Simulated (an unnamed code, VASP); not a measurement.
# SnPHO3 in two plane-wave programs

Wanted: the spread between two codes on one cell, functional and k mesh. The cell is taken from a series of runs on this material, whose earlier steps may have relaxed, scaled, displaced or heated it; both programs get it as it stands.

Program: the unnamed code. Level of theory: plane waves, with VASP 6.6.1 beside it; PBE. Results are calculated unless marked as measured.

### Step 1. The starting structure

Symmetry: Cc, No. 9, monoclinic system. The conventional cell has a = 7.076 Å, b = 12.347 Å, c = 4.682 Å, α = 90.00°, β = 120.93°, γ = 90.00°. Nearest to Sn lie 3 O at 2.17 to 2.24 Å. H has 1 P at 1.41 Å nearest. Nearest to P lie 1 H at 1.41 Å and 3 O at 1.54 to 1.55 Å. O has 1 P at 1.54 Å and 1 Sn at 2.24 Å nearest. O has 1 P at 1.54 Å and 1 Sn at 2.17 Å nearest. Nearest to O lie 1 P at 1.55 Å and 1 Sn at 2.19 Å. Farther neighbours and most contacts between anions are not listed.

### Step 2. The unnamed code: G0W0 gap, PBE

The unnamed code runs on its PAW soft_1 files.

Quasiparticle shifts depend on high empty states and on the cores, so they are the hardest test of two PAW sets.

The input, input.yaml:

```yaml
crystal:
  lattice:
    - [3.53785, -6.1734, 0.0]
    - [3.53785, 6.1734, 0.0]
    - [-2.4064519505, 0.0, 4.0161146174]
  atoms:
    - { symbol: Sn, position: [0.034457787, 0.7578180679, 0.9413356354] }
    - { symbol: Sn, position: [0.7578180679, 0.034457787, 0.4413356354] }
    - { symbol: H, position: [0.4126314221, 0.3019055754, 0.8971543145] }
    - { symbol: H, position: [0.3019055754, 0.4126314221, 0.3971543145] }
    - { symbol: P, position: [0.6387356942, 0.3655891476, 0.1089279318] }
    - { symbol: P, position: [0.3655891476, 0.6387356942, 0.6089279318] }
    - { symbol: O, position: [0.7627878949, 0.6068206871, 0.4193320983] }
    - { symbol: O, position: [0.6068206871, 0.7627878949, 0.9193320983] }
    - { symbol: O, position: [0.565741676, 0.1428969581, 0.1735653793] }
    - { symbol: O, position: [0.1428969581, 0.565741676, 0.6735653793] }
    - { symbol: O, position: [0.7922946565, 0.3990404331, 0.9165546407] }
    - { symbol: O, position: [0.3990404331, 0.7922946565, 0.4165546407] }
kpoints:
  mp_grid: { grid: [2, 2, 4] }
hamiltonian:
  xc: pbe
  pseudopotentials: { kind: paw, paw: { folder: soft_1 } }
scf:
  occupations: { method: fixed }
gw:
  n_empty_bands: 659
  ecut_chi: 140
  qp_bands: [v4, c4]
  qp_kpoints: band_edges
  screening: { model: contour_deformation }
```

Started as:

```bash
$ dft run input.yaml --threads 2 --pin off --max-ram 92160MiB --backend cuda --events-out ev --progress --plain --runs-dir out --devices 1 --max-vram 13GiB
```

Numbers of over 12 decimals in the logs are rounded to 6 here.

The program printed:

```text
GPUs: using 1 of 1 available (devices: 1).
Engine: dft, x86_64-unknown-linux-gnu
Pseudopotentials: kind: paw
Pseudopotential: Sn, paw, valence charge 14, recommended cutoff 420 eV (normal), soft_1/Sn.paw
Pseudopotential: H, paw, valence charge 1, recommended cutoff 420 eV (normal), soft_1/H.paw
Pseudopotential: P, paw, valence charge 5, recommended cutoff 420 eV (normal), soft_1/P.paw
Pseudopotential: O, paw, valence charge 6, recommended cutoff 420 eV (normal), soft_1/O.paw
Functional definition: PBE
  parameter kappa = 0.804
  parameter beta = 0.066725
  exchange = pbe_x(kappa = kappa, mu = beta*pi^2/3)
  correlation = pbe_c(beta = beta)
device memory: the entry about to start is reckoned to put 2.1 GiB on a device that reports 54.0 GiB free (of which the cap on the GPU budget leaves the run 13.0 GiB)
GPU FFT provider: cuFFT
GPU libraries: cuBLAS 13.8.2, cuFFT 12.4.0, cuSOLVER 12.3.4
Crystal: 12 atoms, lattice volume = 175.428 Å³
Basis set: ecut = 420 eV, 3423 PW (Γ)
Bands: 50, of which v1, the nominal top of the filled ones, is band 38 counted from 1 (37 counted from 0)
Symmetry: 2 space group operations
Space group: Cc (ITA 9), of the structure as read, at distance tolerance 5.6e-5 Å
k-points: 9 of 16 (time reversal used)
Non-local potential: Sn, projectors of the file, l = 0: 2, l = 1: 2, l = 2: 2, l = 3: 1
Non-local potential: H, projectors of the file, l = 0: 2, l = 1: 1
Non-local potential: P, projectors of the file, l = 0: 2, l = 1: 2, l = 2: 1
Non-local potential: O, projectors of the file, l = 0: 2, l = 1: 2, l = 2: 1
PAW form: soft (Blöchl's): semilocal exchange-correlation on the pseudo side does not see the compensation charge
PAW one-centre angular grid: Sn, 590 points (default); XC on 64 Gauss nodes
PAW one-centre angular grid: H, 110 points (default); XC on 64 Gauss nodes
PAW one-centre angular grid: P, 110 points (default); XC on 64 Gauss nodes
PAW one-centre angular grid: O, 110 points (default); XC on 64 Gauss nodes
Initial density: superposition of atomic densities (chi_scale 0.1, normalization cell, long waves kept (reshape's long-wave potential 0.29 eV rms))
Initial wavefunctions: pseudopotential atomic-orbital guess
GPU buffer pool allocated for 73728 grid points (all kernels)
GPU transforms: local potential and band sums: pruned to the plane-wave sphere, on 48×48×32
Functional: x = pbe(κ = 0.804, μ = 0.219515), c = pbe(β = 0.066725)
SCF iter   1: F=—  HF=-17002.347778 eV  |F-HF|=—  |Δ(HF+E_count)|=         —  Δρ=7.79e-2  dr2=9.51e0  ethr=3.10e-3  ⟨swp⟩=5.0  Hψ=1792  notcnv=0  defer=78
preconditioner: auto → Resta (q_TF=auto, 2.373 Å⁻¹)  ε∞=2.9  [insulator: Δε(μ)=3.882 eV  Ē_g=17.947 eV  n_scr=42 (ndim 8)  ℏωp=24.4 eV  f_vac=0.044  ε∞_Penn≈2.9]
SCF iter   2: F=—  HF=-16999.949571 eV  |F-HF|=—  |Δ(HF+E_count)|=    2.40e0  Δρ=3.60e-2  dr2=1.68e0  ethr=3.10e-3  ⟨swp⟩=3.0  Hψ=943  notcnv=0  defer=85
SCF iter   3: F=—  HF=-16999.610383 eV  |F-HF|=—  |Δ(HF+E_count)|=   3.39e-1  Δρ=1.45e-2  dr2=3.39e-1  ethr=2.21e-3  ⟨swp⟩=3.8  Hψ=809  notcnv=0  defer=90
SCF iter   4: F=—  HF=-16999.555485 eV  |F-HF|=—  |Δ(HF+E_count)|=   5.49e-2  Δρ=3.55e-3  dr2=1.79e-2  ethr=4.46e-4  ⟨swp⟩=2.2  Hψ=717  notcnv=0  defer=90
SCF iter   5: F=—  HF=-16999.562340 eV  |F-HF|=—  |Δ(HF+E_count)|=   6.85e-3  Δρ=1.05e-3  dr2=1.86e-3  ethr=2.36e-5  ⟨swp⟩=3.0  Hψ=641  notcnv=0  defer=90
SCF iter   6: F=—  HF=-16999.564066 eV  |F-HF|=—  |Δ(HF+E_count)|=   1.73e-3  Δρ=9.11e-4  dr2=1.26e-3  ethr=2.45e-6  ⟨swp⟩=3.0  Hψ=710  notcnv=0  defer=90
SCF iter   7: F=—  HF=-16999.564061 eV  |F-HF|=—  |Δ(HF+E_count)|=   5.03e-6  Δρ=1.71e-4  dr2=4.50e-5  ethr=1.66e-6  ⟨swp⟩=2.1  Hψ=615  notcnv=0  defer=90
SCF iter   8: F=—  HF=-16999.564136 eV  |F-HF|=—  |Δ(HF+E_count)|=   7.48e-5  Δρ=3.68e-5  dr2=2.63e-6  ethr=5.92e-8  ⟨swp⟩=2.8  Hψ=685  notcnv=0  defer=84
SCF iter   9: F=—  HF=-16999.564143 eV  |F-HF|=—  |Δ(HF+E_count)|=   6.77e-6  Δρ=1.29e-5  dr2=2.75e-7  ethr=3.46e-9  ⟨swp⟩=2.8  Hψ=723  notcnv=0  defer=85
SCF iter  10: F=—  HF=-16999.564143 eV  |F-HF|=—  |Δ(HF+E_count)|=   2.98e-7  Δρ=1.24e-5  dr2=2.13e-7  ethr=1.32e-10  ⟨swp⟩=15.9  Hψ=2447  notcnv=0
SCF iter  11: F=-16999.564143 eV  HF=-16999.564143 eV  |F-HF|=4.63e-9  |Δ(HF+E_count)|=   2.28e-8  Δρ=1.78e-6  dr2=5.63e-9  ethr=1.32e-10  ⟨swp⟩=1.7  Hψ=1152  notcnv=0
SCF 1 converged in 11 iterations: F = -16999.564143 eV  dr2 = 5.63e-9
  greatest PAW one-centre occupation: 0.993 electrons in one spin orbital (limit 2), on the Sn atom at site 0 (counted from 0), in its partial waves of l = 2
device memory: the entry about to start is reckoned to put 2.6 GiB on a device that reports 54.0 GiB free (of which the cap on the GPU budget leaves the run 13.0 GiB)
NSCF: frozen V_eff on 9 k-points
[...]
E_ewald      = -4028.144537
  E_smearing   = -0.000000  (= −TS)
  E_closure    = 0.000000  (closes the sum)
  Σ components = -16999.564143   (vs F -16999.564143, Δ=0.00e0)
--- Band table (eV; the first three rows and the last of 9) ---
  k-point 0: bands = [... 34 lower, 2.8024, 2.8931, 3.7139, 4.5495, 8.3218, 9.5599, 9.6347, 9.8424, ... 8 higher]
  k-point 1: bands = [... 34 lower, 2.7650, 3.1432, 3.5429, 4.2639, 8.3179, 8.9711, 9.6160, 10.2142, ... 8 higher]
  k-point 2: bands = [... 34 lower, 3.1615, 3.1615, 3.7238, 3.7238, 8.1439, 8.1439, 10.0563, 10.0563, ... 8 higher]
  k-point 8: bands = [... 34 lower, 3.1713, 3.1713, 3.7682, 3.7682, 8.2003, 8.2003, 9.5563, 9.5563, ... 8 higher]
--- G₀W₀: contour deformation, 6 samples at zero and on the imaginary axis and 1 off it, 16 q-points, 659 empty bands' worth ---
  eigenvalues of the whole cell's RPA ε∞ on this k-mesh (on a slab, of 1 + 4πα/V) = 3.2708, 3.3959, 3.4422; static W/v taken at q = 0 is 0.296032
  bands read: the sum over 697 bands ends inside a degenerate multiplet in 2 slots, whose members it reads at an even weight; the widest, k=2: bands 697 to 698 (counted from 1) at 1/2 each
  gw.qp_kpoints: band_edges: 9 of 9 stored k-points solved, in 1 pass; an edge of the gap read off the rows below is read off those points alone
    ik  band        ε_KS         Σx   Σc(E_QP)       V_xc       Z   E_QP_lin       E_QP  E_QP is
     0    35      2.8024   -24.5042     4.1323   -19.1809  0.7583     1.5878     1.6115  root
     0    36      2.8931   -25.5078     4.5894   -19.7907  0.7492     1.7429     1.7654  root
     0    37      3.7139   -21.9003     2.8493   -17.8669  0.7768     2.5102     2.5299  root
     0    38      4.5495   -20.5049     1.8764   -17.5573  0.7891     3.4654     3.4783  root
     0    39      8.3218    -7.6780    -3.6081   -11.9602  0.8206     9.0008     8.9960  root
     0    40      9.5599    -9.4016    -3.7414   -13.9832  0.8050    10.4089    10.4001  root
     0    41      9.6347    -7.0274    -3.9284   -11.6751  0.8138    10.3606    10.3539  root
     0    42      9.8424    -8.6439    -3.8600   -13.3310  0.8050    10.6785    10.6694  root
     1    35      2.7650   -24.7780     4.2867   -19.3104  0.7543     1.5595     1.5840  root
     1    36      3.1432   -25.0574     4.3018   -19.6480  0.7540     2.0149     2.0356  root
     1    37      3.5429   -21.6529     2.8556   -17.6130  0.7758     2.3385     2.3587  root
     1    38      4.2639   -20.5903     2.0665   -17.4207  0.7865     3.1462     3.1609  root
     1    39      8.3179    -8.0335    -3.6214   -12.3349  0.8181     9.0027     8.9978  root
     1    40      8.9711    -7.6196    -3.5621   -11.8342  0.8118     9.6286     9.6235  root
     1    41      9.6160    -8.5126    -3.8484   -13.1852  0.8093    10.4487    10.4402  root
     1    42     10.2142    -8.8527    -3.8698   -13.6087  0.8073    11.1106    11.1004  root
     2    35      3.1615   -24.9851     4.1720   -19.7071  0.7554     2.0351     2.0555  root
     2    36      3.1615   -24.9851     4.1720   -19.7071  0.7554     2.0351     2.0555  root
     2    37      3.7238   -21.1456     2.5432   -17.4544  0.7795     2.5579     2.5759  root
     2    38      3.7238   -21.1456     2.5432   -17.4544  0.7795     2.5579     2.5759  root
     2    39      8.1439    -7.6849    -3.4127   -11.6965  0.8186     8.7466     8.7429  root
     2    40      8.1439    -7.6849    -3.4127   -11.6965  0.8186     8.7466     8.7429  root
     2    41     10.0563    -8.5751    -3.8825   -13.3090  0.8078    10.9171    10.9077  root
     2    42     10.0563    -8.5751    -3.8825   -13.3090  0.8078    10.9171    10.9077  root
[...]
8    35      3.1713   -24.9901     4.2430   -19.6151  0.7554     2.0179     2.0393  root
     8    36      3.1713   -24.9901     4.2430   -19.6151  0.7554     2.0179     2.0393  root
     8    37      3.7682   -20.9010     2.3695   -17.3881  0.7815     2.6074     2.6248  root
     8    38      3.7682   -20.9010     2.3695   -17.3881  0.7815     2.6074     2.6248  root
     8    39      8.2003    -7.5626    -3.3995   -11.5585  0.8198     8.8004     8.7967  root
     8    40      8.2003    -7.5626    -3.3995   -11.5585  0.8198     8.8004     8.7967  root
     8    41      9.5563    -8.3397    -3.8222   -12.9719  0.8105    10.3746    10.3663  root
     8    42      9.5563    -8.3397    -3.8222   -12.9719  0.8105    10.3746    10.3663  root
```

Wall time 24 s (1 × NVIDIA H100 80GB HBM3 (shared by up to 6 runs) with 2 threads of AMD EPYC 7R13 (Zen 3), shared host); peak memory 2 GiB.

The column dr2 measures how far the density is from self-consistency, as an energy; F and HF (Harris–Foulkes) agree once it is small.

(Continued in part 2 of 2.)

[Lines on the potential files, build, host, timing and source positions are cut from VASP's logs without a mark.]

[Logs are printed without paths, hosts, clocks, repeated set-up lines and the standing remarks that a program may print on its own settings, such as how far it seeks lower states.]

[Hosts, paths, dates, database ids (printed as entryN), source tags and the programs' standing remarks are cut or masked in the printed files.]

[VASP runs that did not converge can be left out without a line of their own.]
